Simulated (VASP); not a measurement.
# EuCd (Pm-3m) in VASP: single point with LDA

Aim: the single point of EuCd with LDA.

All numbers are computed with VASP 6.6.1; they aren't measurements. Logs are shortened: lines on timing, memory, paths and dates and some standing lists are left out, and cuts for length are marked.

### 1 The cell of the first run

It takes space group Pm-3m (No. 221, cubic). The conventional cell has a = 3.917 Å, b = 3.917 Å, c = 3.917 Å, α = 90.00°, β = 90.00°, γ = 90.00°. Within 4.5 Å of Eu (site symmetry m-3m) lie 8 Cd at 3.39 Å and 6 Eu at 3.92 Å. Within 4.5 Å of Cd (site symmetry m-3m) lie 8 Eu at 3.39 Å and 6 Cd at 3.92 Å.

### 2 Single point, LDA, collinear spin, antiferromagnetic start

Input file INCAR:

```
SYSTEM = EuCd
PREC     = Accurate       ! precision mode
ENCUT    = 520            ! plane-wave cutoff, eV
EDIFF    = 1E-7           ! SCF threshold, eV
ISMEAR   = -1             ! smearing method
SIGMA    = 0.025          ! smearing width, eV
LREAL    = .FALSE.        ! projectors in reciprocal space
LASPH    = .TRUE.         ! aspherical terms in the spheres
NELM     = 150            ! most SCF steps
ALGO     = Normal         ! electronic algorithm
ISIF     = 2              ! what is computed and relaxed
LWAVE    = .FALSE.        ! write WAVECAR
LCHARG   = .FALSE.        ! write CHGCAR
ISPIN    = 2              ! spin polarisation
MAGMOM   = 6.8 -6.8 0 0   ! initial moments
LORBIT   = 11             ! projections on sites
LMAXMIX  = 6              ! l up to which the mixer works
GGA      = CA             ! functional
NBANDS   = 41             ! bands
```

Input file KPOINTS:

```
Automatic mesh
0
G
  7 7 4
  0 0 0
```

Input file POSCAR:

```
EuCd
1.0
    3.9168544100      0.0000000000      0.0000000000
    0.0000000000      3.9168544100      0.0000000000
    0.0000000000      0.0000000000      7.8337088200
Eu Cd
2 2
Direct
    0.5000000000      0.5000000000      0.2500000000
    0.5000000000      0.5000000000      0.7500000000
    0.0000000000      0.0000000000      0.0000000000
    0.0000000000      0.0000000000      0.5000000000
```

Potentials or basis: VASP PAW PBE potentials, release 64 (Eu, Cd).

Command:

```
> cat potpaw_PBE.64/Eu/POTCAR potpaw_PBE.64/Cd/POTCAR > POTCAR
> mpirun -np 1 vasp_std > vasp.out
```

OUTCAR:

```text
SYSTEM = EuCd
   PREC = Accurate
   ENCUT = 520
   EDIFF = 1E-7
   ISMEAR = -1
   LREAL = .FALSE.
   LASPH = .TRUE.
   NELM = 150
   ISIF = 2
   ISPIN = 2
   LORBIT = 11
   GGA = CA

 ion  position               nearest neighbor table
   1  0.500  0.500  0.250-   3 3.39   4 3.39   3 3.39   4 3.39   3 3.39   4 3.39   3 3.39   4 3.39

   2  0.500  0.500  0.750-   3 3.39   4 3.39   3 3.39   4 3.39   3 3.39   4 3.39   3 3.39   4 3.39

   3  0.000  0.000  0.000-   1 3.39   2 3.39   1 3.39   2 3.39   1 3.39   2 3.39   1 3.39   2 3.39

   4  0.000  0.000  0.500-   1 3.39   2 3.39   1 3.39   2 3.39   1 3.39   2 3.39   1 3.39   2 3.39

  LATTYP: Found a simple tetragonal cell.
 ALAT       =     3.9168544100
 C/A-ratio  =     2.0000000000

  Lattice vectors:

 A1 = (   3.9168544100,   0.0000000000,   0.0000000000)
 A2 = (   0.0000000000,   3.9168544100,   0.0000000000)
 A3 = (   0.0000000000,   0.0000000000,   7.8337088200)

Analysis of symmetry for initial positions (statically):
=====================================================================
 Subroutine PRICEL returns following result:

  LATTYP: Found a simple cubic cell.
 ALAT       =     3.9168544100
[... 12 lines left out ...]
 Subroutine GETGRP returns: Found 16 space group operations
 (whereof 16 operations were pure point group operations)
 out of a pool of 16 trial point group operations.

The static configuration has the point symmetry D_4h.

Analysis of symmetry for dynamics (positions and initial velocities):
=====================================================================
 Subroutine PRICEL returns following result:

  LATTYP: Found a simple cubic cell.
 ALAT       =     3.9168544100
[... 12 lines left out ...]
 Subroutine GETGRP returns: Found 16 space group operations
 (whereof 16 operations were pure point group operations)
 out of a pool of 16 trial point group operations.

The dynamic configuration has the point symmetry D_4h.

Analysis of structural, dynamic, and magnetic symmetry:
=====================================================================
 Subroutine PRICEL returns following result:

  LATTYP: Found a simple cubic cell.
 ALAT       =     3.9168544100
[... 12 lines left out ...]
 Subroutine GETGRP returns: Found 16 space group operations
 (whereof 16 operations were pure point group operations)
 out of a pool of 16 trial point group operations.

The overall configuration has the point symmetry D_4h.

 Subroutine INISYM returns: Found 16 space group operations
 (whereof 16 operations are pure point group operations),
 and found     2 'primitive' translations

----------------------------------------------------------------------------------------

                                     Primitive cell

  volume of cell :      60.0914

  direct lattice vectors                    reciprocal lattice vectors
     3.916854410  0.000000000  0.000000000     0.255306911  0.000000000  0.000000000
     0.000000000  3.916854410  0.000000000     0.000000000  0.255306911  0.000000000
     0.000000000  0.000000000  3.916854410     0.000000000  0.000000000  0.255306911

  length of vectors
     3.916854410  3.916854410  3.916854410     0.255306911  0.255306911  0.255306911

  position of ions in fractional coordinates (direct lattice)
     0.500000000  0.500000000  0.500000000
     0.000000000  0.000000000  0.000000000

  ion indices of the primitive-cell ions
   primitive index   ion index
                 1           1
                 2           3

----------------------------------------------------------------------------------------

 KPOINTS: Automatic mesh

Automatic generation of k-mesh.
 Grid dimensions read from file:
 generate k-points for:    7    7    4

 Generating k-lattice:

  Cartesian coordinates                     Fractional coordinates (reciprocal lattice)
     0.036472416  0.000000000  0.000000000     0.142857143  0.000000000  0.000000000
     0.000000000  0.036472416  0.000000000     0.000000000  0.142857143  0.000000000
     0.000000000  0.000000000  0.031913364     0.000000000  0.000000000  0.250000000

  Length of vectors
     0.036472416  0.036472416  0.031913364

  Shift w.r.t. Gamma in fractional coordinates (k-lattice)
     0.000000000  0.000000000  0.000000000

 Subroutine IBZKPT returns following result:
 ===========================================

 Found     30 irreducible k-points:

 Following reciprocal coordinates:
            Coordinates               Weight
  0.000000  0.000000  0.000000      1.000000
  0.142857  0.000000  0.000000      4.000000
  0.285714  0.000000  0.000000      4.000000
  0.428571  0.000000  0.000000      4.000000
  0.142857  0.142857  0.000000      4.000000
  0.285714  0.142857  0.000000      8.000000
[... 16 lines left out ...]
  0.285714  0.000000  0.500000      4.000000
  0.428571  0.000000  0.500000      4.000000
 [... further k-points ...]
   k-points           NKPTS =     30   k-points in BZ     NKDIM =     30   number of bands    NBANDS=     41
   number of dos      NEDOS =    301   number of ions     NIONS =      4
   total plane-waves  NPLWV =  54000
   dimension x,y,z NGX =    30 NGY =   30 NGZ =   60
   dimension x,y,z NGXF=    60 NGYF=   60 NGZF=  120
   ions per type =               2   2
   NGX,Y,Z   is equivalent  to a cutoff of  12.73, 12.73, 12.73 a.u.
   NGXF,Y,Z  is equivalent  to a cutoff of  25.47, 25.47, 25.47 a.u.
 SYSTEM =  EuCd
   PREC   = accura    normal or accurate (medium, high low for compatibility)
   ISTART =      0    job   : 0-new  1-cont  2-samecut
   ICHARG =      2    charge: 1-file 2-atom 10-const
   ISPIN  =      2    spin polarized calculation?
   LNONCOLLINEAR =      F non collinear calculations
   LSORBIT =      F    spin-orbit coupling
   LASPH  =      T    aspherical Exc in radial PAW
   ENCUT  =  520.0 eV  38.22 Ry    6.18 a.u.   7.28  7.28 14.57*2*pi/ulx,y,z
   NELM   =    150;   NELMIN=  2; NELMDL= -5     # of ELM steps
   EDIFF  = 0.1E-06   stopping-criterion for ELM
   LREAL  =      F    real-space projection
   EDIFFG = 0.1E-05   stopping-criterion for IOM
   NSW    =      0    number of steps for IOM
   IBRION =     -1    ionic relax: 0-MD 1-quasi-New 2-CG
   NFREE  =      0    steps in history (QN), initial steepest desc. (CG)
   ISIF   =      2    stress and relaxation
   ISYM   =      2    0-nonsym 1-usesym 2-fastsym
   POTIM  = 0.5000    time-step for ionic-motion
   TEBEG  =    0.0;   TEEND  =   0.0 temperature during run
   PSTRESS=    0.0 pullay stress
   NELECT =      58.0000    total number of electrons
   NUPDOWN=      -1.0000    fix difference up-down
   EMIN   =  10.00;   EMAX   =-10.00  energy-range for DOS
   EFERMI =   0.00;   METHOD = LEGACY
   ISMEAR =    -1;   SIGMA  =   0.03  broadening in eV -4-tet -1-fermi 0-gaus
   EFERMI_NEDOS =   21; number of points for ismear=-14 and -15
   IALGO  =     38    algorithm
   IMIX   =      4    mixing-type and parameters
     AMIX     =   0.40;   BMIX     =  1.00
     AMIX_MAG =   1.60;   BMIX_MAG =  1.00
  volume/ion in A,a.u.               =      30.05       202.76
  Fermi-wavevector in a.u.,A,eV,Ry     =   1.284113  2.426623 22.435291  1.648947
  Thomas-Fermi vector in A             =   2.416326
   LORBIT       =     11    0 simple, 1 ext, 2 COOP (PROOUT), +10 PAW based schemes
   GGA     = CA    functional components
   LHFCALC =     F    Hartree Fock is set to
   AEXX    =    0.0000 exact exchange contribution
   IVDW    =     0    specifies the selected vdW correction
   LEPSILON=     F    determine dielectric tensor
   LRPA    =     F    only Hartree local field effects (RPA)
 spin polarized calculation
  energy-cutoff  :      520.00
  volume of cell :      120.18
 maximum number of plane-waves:      3269
 NGX is ok and might be reduce to    30
   NGX = 15   NGY = 15   NGZ = 29

 number of electron      58.0000014 magnetization       0.0000000

 number of electron      58.0000014 magnetization      -0.0000000

 Free energy of the ion-electron system (eV)
  ---------------------------------------------------
  ext. energy  EPLUGINS =         0.00000000
  ---------------------------------------------------
  free energy    TOTEN  =       -27.28007331 eV

  energy without entropy =      -27.27323655  energy(sigma->0) =      -27.27665493

 E-fermi :   2.0580     XC(G=0): -10.1792

 val. band max:        2.0173254230   @ k =   0.2857   0.2857   0.2500
 cond. band min:       2.0704883812   @ k =   0.0000   0.0000   0.5000
 fundamental gap:      0.0531629582
 Fermi energy:         2.0579909723

 spin component 1

 k-point     1 :       0.0000    0.0000    0.0000
  band No.  band energies     occupation
      1     -39.0997      1.00000
      2     -36.3070      1.00000
      3     -18.0559      1.00000
      4     -17.9030      1.00000
      5     -17.9030      1.00000
      6     -15.9789      1.00000
[... 1045 lines left out ...]
     40       6.0823      0.00000
     41       6.2050      0.00000

 [... further k-points ...]

 spin component 2

 k-point     1 :       0.0000    0.0000    0.0000
  band No.  band energies     occupation
      1     -39.0997      1.00000
      2     -36.3070      1.00000
      3     -18.0559      1.00000
      4     -17.9030      1.00000
      5     -17.9030      1.00000
      6     -15.9789      1.00000
[... 1045 lines left out ...]
     40       6.0823      0.00000
     41       6.2056      0.00000

 [... further k-points ...]

------------------------ aborting loop because EDIFF is reached ----------------------------------------

  FORCE on cell =-STRESS in cart. coord.  units (eV):
  Direction    XX          YY          ZZ          XY          YZ          ZX
  --------------------------------------------------------------------------------------
  -------------------------------------------------------------------------------------
  Total       -2.9328908     -2.9328908     -3.3398546      0.0000000      0.0000000      0.0000000
  in kB      -39.0988690    -39.0988690    -44.5241727      0.0000000      0.0000000      0.0000000
  external PRESSURE =     -40.9073035 kB  Pullay stress =       0.0000000 kB

 VOLUME and BASIS-vectors are now :
 -----------------------------------------------------------------------------
  energy-cutoff  :      520.00
  volume of cell :      120.18
      direct lattice vectors                 reciprocal lattice vectors
     3.916854410  0.000000000  0.000000000     0.255306911  0.000000000  0.000000000
     0.000000000  3.916854410  0.000000000     0.000000000  0.255306911  0.000000000
     0.000000000  0.000000000  7.833708820     0.000000000  0.000000000  0.127653455

 POSITION                                       TOTAL-FORCE (eV/Angst)
 -----------------------------------------------------------------------------------
      1.95843      1.95843      1.95843        -0.000000      0.000000     -0.000000
      1.95843      1.95843      5.87528        -0.000000      0.000000      0.000000
      0.00000      0.00000      0.00000         0.000000     -0.000000     -0.000000
      0.00000      0.00000      3.91685         0.000000     -0.000000     -0.000000
 -----------------------------------------------------------------------------------
    total drift:                                0.000000      0.000000      0.000000

  FREE ENERGIE OF THE ION-ELECTRON SYSTEM (eV)
  ---------------------------------------------------
  free  energy   TOTEN  =       -27.2800733140 eV

  energy  without entropy=      -27.2732365502  energy(sigma->0) =      -27.27665493

 total charge

# of ion       s       p       d       f       tot
--------------------------------------------------
    1        2.058   5.670   0.316   6.622  14.666
    2        2.058   5.670   0.316   6.622  14.666
    3        0.628   0.278   9.447   0.000  10.353
    4        0.628   0.278   9.447   0.000  10.353
--------------------------------------------------
tot          5.372  11.895  19.527  13.243  50.037

 magnetization (x)

# of ion       s       p       d       f       tot
--------------------------------------------------
    1        0.000  -0.083   0.076   6.608   6.601
    2       -0.000   0.083  -0.076  -6.608  -6.601
    3        0.000   0.000   0.000   0.000   0.000
    4        0.000   0.000   0.000   0.000   0.000
--------------------------------------------------
tot          0.000   0.000   0.000   0.000   0.000
```

It took 7.4 min on 1 thread of Intel Xeon Platinum 8375C at 2.90GHz (Ice Lake), shared host; peak memory 0.37 GiB.

What came out:

| Property | Result |
| --- | --- |
| Free energy | -27.2801 eV |
| Pressure | -4.1 GPa |
| Band gap on the k mesh | zero (filled and empty bands overlap) |
| Net moment | 0.00 μB per cell |
| Site moments | Eu +6.60, -6.60; Cd +0.00 μB |
| Valence electrons inside the program's atomic spheres | Eu 14.67; Cd 10.35 |

Levels at points of the mesh, in eV from the Fermi level:
Spin up:
| k point | band 27 | band 28 | band 29 | band 30 | band 31 | band 32 |
| --- | --- | --- | --- | --- | --- | --- |
| (0.00, 0.00, 0.00) | -0.28 | -0.27 | 0.57 | 0.78 | 1.33 | 1.80 |
| (0.00, 0.00, 0.50) | -0.28 | -0.27 | 0.01 | 0.60 | 1.29 | 2.27 |
Spin down:
```
           k point  band 27  band 28  band 29  band 30  band 31  band 32
(0.00, 0.00, 0.00)    -0.28    -0.27     0.57     0.78     1.33     1.80
(0.00, 0.00, 0.50)    -0.28    -0.27     0.01     0.60     1.29     2.27
```

Caveat: the cell stands under tension; the PAW data sets were made with another functional, which shifts forces and pressure a little; spin-orbit coupling is left out, which moves the levels of the heavy elements; semilocal functionals describe open f shells poorly, which spoils levels, moments and volumes.
